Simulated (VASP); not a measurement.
# Si (Fddd) in VASP: further runs

The runs below take Si through single point, with PBE.

Everything below comes from runs of VASP 6.6.1. Logs are shortened: lines on timing, memory, paths and dates and some standing lists are left out, and cuts for length are marked.

## (1) The cell of the first run

The typed cell holds 2 atoms: a = 3.938 Å, b = 3.833 Å, c = 3.835 Å, α = 61.80°, β = 59.07°, γ = 59.13°.

## (2) Single point, PBE

INCAR reads:

```
ALGO = Normal ; EDIFF = 1E-6
ENCUT = 520 ; GGA = PE
ISIF = 2 ; ISMEAR = 0
LASPH = True ; LCHARG = False
LREAL = False ; LWAVE = False
NBANDS = 11 ; NELM = 100
PREC = Accurate ; SIGMA = 0.05
```

KPOINTS reads:

```
k-points
0
Gamma
  8 8 8
```

POSCAR reads:

```
Si
1.0
    0.0000000000      2.7861602396      2.7827416381
    2.6357417727      0.0000000000      2.7827416381
    2.6357417727      2.7861602396      0.0000000000
Si
2
Direct
    0.5000000000      0.5000000000      0.5000000000
    0.7500000000      0.7500000000      0.7500000000
```

Potentials or basis: VASP PAW PBE potentials, release 64 (Si).

Command:

```
$ cat potpaw_PBE.64/Si/POTCAR > POTCAR
$ mpirun -np 1 vasp_std > vasp.out
```

OUTCAR:

```text
EDIFF = 1E-6
   ENCUT = 520
   GGA = PE
   ISIF = 2
   ISMEAR = 0
   LASPH = True
   LREAL = False
   NELM = 100
   PREC = Accurate

 ion  position               nearest neighbor table
   1  0.500  0.500  0.500-   2 2.37   2 2.37   2 2.37   2 2.37
   2  0.750  0.750  0.750-   1 2.37   1 2.37   1 2.37   1 2.37

  LATTYP: Found a face centered orthorhombic cell.
 ALAT       =     5.2714835454
 B/A-ratio  =     1.0557717250
 C/A-ratio  =     1.0570687419

  Lattice vectors:

 A1 = (   0.0000000000,   2.7861602396,  -2.7827416381)
 A2 = (   2.6357417727,   2.7861602396,   0.0000000000)
 A3 = (   2.6357417727,   0.0000000000,  -2.7827416381)

Analysis of symmetry for initial positions (statically):
=====================================================================
 Subroutine PRICEL returns:
 Original cell was already a primitive cell.

 Routine SETGRP: Setting up the symmetry group for a
 face centered orthorhombic supercell.

 Subroutine GETGRP returns: Found  8 space group operations
 (whereof  4 operations were pure point group operations)
 out of a pool of  8 trial point group operations.

The static configuration has the point symmetry D_2 .
 The point group associated with its full space group is D_2h.

Analysis of symmetry for dynamics (positions and initial velocities):
=====================================================================
 Subroutine PRICEL returns:
 Original cell was already a primitive cell.

 Routine SETGRP: Setting up the symmetry group for a
 face centered orthorhombic supercell.

 Subroutine GETGRP returns: Found  8 space group operations
 (whereof  4 operations were pure point group operations)
 out of a pool of  8 trial point group operations.

The dynamic configuration has the point symmetry D_2 .
 The point group associated with its full space group is D_2h.

 Subroutine INISYM returns: Found  8 space group operations
 (whereof  4 operations are pure point group operations),
 and found     1 'primitive' translations

----------------------------------------------------------------------------------------

                                     Primitive cell

  volume of cell :      40.8707

  direct lattice vectors                    reciprocal lattice vectors
     0.000000000  2.786160240  2.782741638    -0.189699919  0.179458451  0.179678916
     2.635741773  0.000000000  2.782741638     0.189699919 -0.179458451  0.179678916
     2.635741773  2.786160240  0.000000000     0.189699919  0.179458451 -0.179678916

  length of vectors
     3.937809023  3.832856078  3.835338782     0.316979349  0.316979349  0.316979349

  position of ions in fractional coordinates (direct lattice)
     0.500000000  0.500000000  0.500000000
     0.750000000  0.750000000  0.750000000

  ion indices of the primitive-cell ions
   primitive index   ion index
                 1           1
                 2           2

----------------------------------------------------------------------------------------

 KPOINTS: k-points

Automatic generation of k-mesh.
 Grid dimensions read from file:
 generate k-points for:    8    8    8

 Generating k-lattice:

  Cartesian coordinates                     Fractional coordinates (reciprocal lattice)
    -0.023712490  0.022432306  0.022459864     0.125000000  0.000000000 -0.000000000
     0.023712490 -0.022432306  0.022459864     0.000000000  0.125000000  0.000000000
     0.023712490  0.022432306 -0.022459864    -0.000000000 -0.000000000  0.125000000

  Length of vectors
     0.039622419  0.039622419  0.039622419

  Shift w.r.t. Gamma in fractional coordinates (k-lattice)
     0.000000000  0.000000000  0.000000000

 Subroutine IBZKPT returns following result:
 ===========================================

 Found     95 irreducible k-points:

 Following reciprocal coordinates:
            Coordinates               Weight
  0.000000  0.000000  0.000000      1.000000
  0.125000  0.000000  0.000000      8.000000
  0.250000  0.000000  0.000000      8.000000
  0.375000  0.000000  0.000000      8.000000
  0.500000  0.000000  0.000000      4.000000
  0.125000  0.125000  0.000000      2.000000
[... 16 lines left out ...]
  0.250000  0.000000  0.125000      8.000000
  0.375000  0.000000  0.125000      8.000000
 [... further k-points ...]
   k-points           NKPTS =     95   k-points in BZ     NKDIM =     95   number of bands    NBANDS=     11
   number of dos      NEDOS =    301   number of ions     NIONS =      2
   total plane-waves  NPLWV =  27000
   dimension x,y,z NGX =    30 NGY =   30 NGZ =   30
   dimension x,y,z NGXF=    60 NGYF=   60 NGZF=   60
   ions per type =               2
   NGX,Y,Z   is equivalent  to a cutoff of  12.67, 13.01, 13.00 a.u.
   NGXF,Y,Z  is equivalent  to a cutoff of  25.33, 26.02, 26.01 a.u.
 SYSTEM =  unknown system
   PREC   = accura    normal or accurate (medium, high low for compatibility)
   ISTART =      0    job   : 0-new  1-cont  2-samecut
   ICHARG =      2    charge: 1-file 2-atom 10-const
   ISPIN  =      1    spin polarized calculation?
   LNONCOLLINEAR =      F non collinear calculations
   LSORBIT =      F    spin-orbit coupling
   LASPH  =      T    aspherical Exc in radial PAW
   ENCUT  =  520.0 eV  38.22 Ry    6.18 a.u.   7.32  7.13  7.13*2*pi/ulx,y,z
   NELM   =    100;   NELMIN=  2; NELMDL= -5     # of ELM steps
   EDIFF  = 0.1E-05   stopping-criterion for ELM
   LREAL  =      F    real-space projection
   EDIFFG = 0.1E-04   stopping-criterion for IOM
   NSW    =      0    number of steps for IOM
   IBRION =     -1    ionic relax: 0-MD 1-quasi-New 2-CG
   NFREE  =      0    steps in history (QN), initial steepest desc. (CG)
   ISIF   =      2    stress and relaxation
   ISYM   =      2    0-nonsym 1-usesym 2-fastsym
   POTIM  = 0.5000    time-step for ionic-motion
   TEBEG  =    0.0;   TEEND  =   0.0 temperature during run
   PSTRESS=    0.0 pullay stress
   NELECT =       8.0000    total number of electrons
   NUPDOWN=      -1.0000    fix difference up-down
   EMIN   =  10.00;   EMAX   =-10.00  energy-range for DOS
   EFERMI =   0.00;   METHOD = LEGACY
   ISMEAR =     0;   SIGMA  =   0.05  broadening in eV -4-tet -1-fermi 0-gaus
   EFERMI_NEDOS =   21; number of points for ismear=-14 and -15
   IALGO  =     38    algorithm
   IMIX   =      4    mixing-type and parameters
     AMIX     =   0.40;   BMIX     =  1.00
     AMIX_MAG =   1.60;   BMIX_MAG =  1.00
  volume/ion in A,a.u.               =      20.44       137.90
  Fermi-wavevector in a.u.,A,eV,Ry     =   0.950534  1.796248 12.293060  0.903514
  Thomas-Fermi vector in A             =   2.078919
   LORBIT       =      0    0 simple, 1 ext, 2 COOP (PROOUT), +10 PAW based schemes
   GGA     = PE    functional components
   LHFCALC =     F    Hartree Fock is set to
   AEXX    =    0.0000 exact exchange contribution
   IVDW    =     0    specifies the selected vdW correction
   LEPSILON=     F    determine dielectric tensor
   LRPA    =     F    only Hartree local field effects (RPA)
 non-spin polarized calculation
 Gauss-broadening in eV      SIGMA  =   0.05
  energy-cutoff  :      520.00
  volume of cell :       40.87
 maximum number of plane-waves:      1122
 NGX is ok and might be reduce to    30
   NGX = 15   NGY = 15   NGZ = 15

 number of electron       8.0000000 magnetization

 Free energy of the ion-electron system (eV)
  ---------------------------------------------------
  ext. energy  EPLUGINS =         0.00000000
  ---------------------------------------------------
  free energy    TOTEN  =       -10.82283495 eV

  energy without entropy =      -10.82275629  energy(sigma->0) =      -10.82279562

 E-fermi :   5.9006     XC(G=0):  -9.3322

 val. band max:        5.8672129636   @ k =   0.0000   0.0000   0.0000
 cond. band min:       5.9488840964   @ k =   0.0000   0.3750   0.3750
 fundamental gap:      0.0816711328
 Fermi energy:         5.9006286633

 k-point     1 :       0.0000    0.0000    0.0000
  band No.  band energies     occupation
      1      -6.1922      2.00000
      2       5.5028      2.00000
      3       5.5125      2.00000
      4       5.8672      1.65541
      5       8.0586      0.00000
      6       8.2627      0.00000
      7       8.2670      0.00000
      8       8.7282      0.00000
      9      12.8564      0.00000
     10      13.5049      0.00000
     11      13.7766      0.00000

 k-point     2 :       0.1250    0.0000    0.0000
  band No.  band energies     occupation
      1      -5.9913      2.00000
      2       4.0275      2.00000
      3       5.2023      2.00000
      4       5.4967      2.00000
      5       8.0213      0.00000
      6       8.5886      0.00000
      7       8.6599      0.00000
      8      10.1410      0.00000
      9      12.4936      0.00000
     10      13.1931      0.00000
     11      14.2876      0.00000

 k-point     3 :       0.2500    0.0000    0.0000
  band No.  band energies     occupation
      1      -5.4057      2.00000
      2       1.7402      2.00000
      3       4.6927      2.00000
      4       5.0722      2.00000
      5       7.5252      0.00000
      6       9.0440      0.00000
      7       9.2197      0.00000
      8      12.3189      0.00000
      9      12.7248      0.00000
     10      12.9394      0.00000
     11      14.6509      0.00000
[... 267 lines left out ...]
 k-point    23 :       0.2500    0.0000    0.1250
  band No.  band energies     occupation
      1      -5.4797      2.00000
      2       2.4028      2.00000
      3       4.2843      2.00000
      4       4.5176      2.00000
      5       7.9020      0.00000
      6       9.1422      0.00000
      7      10.1040      0.00000
      8      10.3015      0.00000
      9      12.7823      0.00000
     10      13.8823      0.00000
     11      15.5832      0.00000

 k-point    24 :       0.3750    0.0000    0.1250
  band No.  band energies     occupation
      1      -4.6851      2.00000
      2       0.4127      2.00000
      3       3.6754      2.00000
      4       4.2289      2.00000
      5       7.9398      0.00000
      6       9.0155      0.00000
      7      10.2209      0.00000
      8      11.2118      0.00000
      9      14.6264      0.00000
     10      14.9154      0.00000
     11      15.5100      0.00000

 [... further k-points ...]

------------------------ aborting loop because EDIFF is reached ----------------------------------------

  FORCE on cell =-STRESS in cart. coord.  units (eV):
  Direction    XX          YY          ZZ          XY          YZ          ZX
  --------------------------------------------------------------------------------------
  -------------------------------------------------------------------------------------
  Total        0.8004714     -0.4383053     -0.4026480      0.0000000      0.0000000      0.0000000
  in kB       31.3793940    -17.1820714    -15.7842642      0.0000000      0.0000000      0.0000000
  external PRESSURE =      -0.5289805 kB  Pullay stress =       0.0000000 kB

 VOLUME and BASIS-vectors are now :
 -----------------------------------------------------------------------------
  energy-cutoff  :      520.00
  volume of cell :       40.87
      direct lattice vectors                 reciprocal lattice vectors
     0.000000000  2.786160240  2.782741638    -0.189699919  0.179458451  0.179678916
     2.635741773  0.000000000  2.782741638     0.189699919 -0.179458451  0.179678916
     2.635741773  2.786160240  0.000000000     0.189699919  0.179458451 -0.179678916

 POSITION                                       TOTAL-FORCE (eV/Angst)
 -----------------------------------------------------------------------------------
      2.63574      2.78616      2.78274         0.000000      0.000000      0.000000
      3.95361      4.17924      4.17411        -0.000000      0.000000      0.000000
 -----------------------------------------------------------------------------------
    total drift:                                0.000000     -0.000000     -0.000000

  FREE ENERGIE OF THE ION-ELECTRON SYSTEM (eV)
  ---------------------------------------------------
  free  energy   TOTEN  =       -10.8228349536 eV

  energy  without entropy=      -10.8227562894  energy(sigma->0) =      -10.82279562
```

It took 69 s on 1 thread of AMD EPYC 7R43 (Zen 3), shared host; peak memory 0.14 GiB.

What came out:

* Free energy: -10.8228 eV
* Pressure: -0.1 GPa
* Band gap on the k mesh: 0.08 eV, indirect (least direct gap 2.19 eV)

Caveat: the cell differs from its parent crystal (strain +e along x and -e along y -0.0275, strain +e along z and -e/2 along x and y +0.0175).

## (3) Single point, PBE

INCAR reads:

```
ALGO = Normal
EDIFF = 1E-6
ENCUT = 520
GGA = PE
ISIF = 2
ISMEAR = 0
LASPH = T
LCHARG = T
LELF = T
LREAL = F
LVHAR = T
LWAVE = F
NBANDS = 11
NELM = 80
PREC = Accurate
SIGMA = 0.05
```

KPOINTS is that of step 2.

POSCAR reads:

```
Si
1.0
    0.0000000000      2.9365787065      2.7827416381
    2.4853233058      0.0000000000      2.7827416381
    2.4853233058      2.9365787065      0.0000000000
Si
2
Direct
    0.5000000000      0.5000000000      0.5000000000
    0.7500000000      0.7500000000      0.7500000000
```

Potentials or basis: VASP PAW PBE potentials, release 64 (Si).

Command:

```
$ cat potpaw_PBE.64/Si/POTCAR > POTCAR
$ mpirun -np 1 vasp_std > vasp.out
```

OUTCAR:

```text
EDIFF = 1E-6
   ENCUT = 520
   GGA = PE
   ISIF = 2
   ISMEAR = 0
   LASPH = T
   LREAL = F
   NELM = 80
   PREC = Accurate

 ion  position               nearest neighbor table
   1  0.500  0.500  0.500-   2 2.37   2 2.37   2 2.37   2 2.37
   2  0.750  0.750  0.750-   1 2.37   1 2.37   1 2.37   1 2.37

  LATTYP: Found a face centered orthorhombic cell.
 ALAT       =     4.9706466116
 B/A-ratio  =     1.1196698762
 C/A-ratio  =     1.1815680880

  Lattice vectors:

 A1 = (   0.0000000000,   2.9365787065,  -2.7827416381)
 A2 = (   2.4853233058,   2.9365787065,   0.0000000000)
 A3 = (   2.4853233058,   0.0000000000,  -2.7827416381)

Analysis of symmetry for initial positions (statically):
=====================================================================
 Subroutine PRICEL returns:
 Original cell was already a primitive cell.

 Routine SETGRP: Setting up the symmetry group for a
 face centered orthorhombic supercell.

 Subroutine GETGRP returns: Found  8 space group operations
 (whereof  4 operations were pure point group operations)
 out of a pool of  8 trial point group operations.

The static configuration has the point symmetry D_2 .
[... 174 lines left out ...]
      3       5.6880      2.00000
      4       6.2913      0.00000
      5       8.0134      0.00000
      6       8.4588      0.00000
      7       8.6336      0.00000
      8       8.6449      0.00000
      9      12.1814      0.00000
     10      13.6144      0.00000
     11      14.3916      0.00000
[... 309 lines left out ...]
 k-point    24 :       0.3750    0.0000    0.1250
  band No.  band energies     occupation
      1      -4.6890      2.00000
      2       0.5041      2.00000
      3       3.4164      2.00000
      4       4.6887      2.00000
      5       8.2310      0.00000
      6       8.6786      0.00000
      7      10.5853      0.00000
      8      11.8204      0.00000
      9      14.1925      0.00000
     10      14.9096      0.00000
     11      15.8702      0.00000

 [... further k-points ...]

------------------------ aborting loop because EDIFF is reached ----------------------------------------

  FORCE on cell =-STRESS in cart. coord.  units (eV):
  Direction    XX          YY          ZZ          XY          YZ          ZX
  --------------------------------------------------------------------------------------
  -------------------------------------------------------------------------------------
  Total        1.6398460     -1.8388904      0.0362406      0.0000000      0.0000000      0.0000000
  in kB       64.6824135    -72.5335637      1.4294826      0.0000000      0.0000000      0.0000000
  external PRESSURE =      -2.1405559 kB  Pullay stress =       0.0000000 kB

 VOLUME and BASIS-vectors are now :
 -----------------------------------------------------------------------------
  energy-cutoff  :      520.00
  volume of cell :       40.62
      direct lattice vectors                 reciprocal lattice vectors
     0.000000000  2.936578707  2.782741638    -0.201181069  0.170266167  0.179678916
     2.485323306  0.000000000  2.782741638     0.201181069 -0.170266167  0.179678916
     2.485323306  2.936578707  0.000000000     0.201181069  0.170266167 -0.179678916

 POSITION                                       TOTAL-FORCE (eV/Angst)
 -----------------------------------------------------------------------------------
      2.48532      2.93658      2.78274         0.000000      0.000000      0.000000
      3.72798      4.40487      4.17411        -0.000000     -0.000000     -0.000000
 -----------------------------------------------------------------------------------
    total drift:                                0.000000     -0.000000     -0.000000

  FREE ENERGIE OF THE ION-ELECTRON SYSTEM (eV)
  ---------------------------------------------------
  free  energy   TOTEN  =       -10.6893222652 eV

  energy  without entropy=      -10.6886539439  energy(sigma->0) =      -10.68898810
```

stdout:

```text
POSCAR found type information on POSCAR Si
 POSCAR found :  1 types and       2 ions
 scaLAPACK will be used
 LDA part: xc-table for (Slater+PW92), standard interpolation
 POSCAR, INCAR and KPOINTS ok, starting setup
 FFT: planning ... GRIDC
 FFT: planning ... GRID_SOFT
 FFT: planning ... GRID
 WAVECAR not read
 entering main loop
```

Run time: 80 s. Hardware: 1 thread of AMD EPYC 7R43 (Zen 3), shared host; peak memory 0.14 GiB.

What came out:

```
Free energy            : -10.6893 eV
Pressure               : -0.2 GPa
Band gap on the k mesh : zero (band 4 reaches 6.29 eV, above the bottom of band 5 at 5.52 eV)
```

Caveat: the cell differs from its parent crystal (strain +e along x and -e along y -0.0825, strain +e along z and -e/2 along x and y +0.0175).

(Part 1 of 2 ends here.)
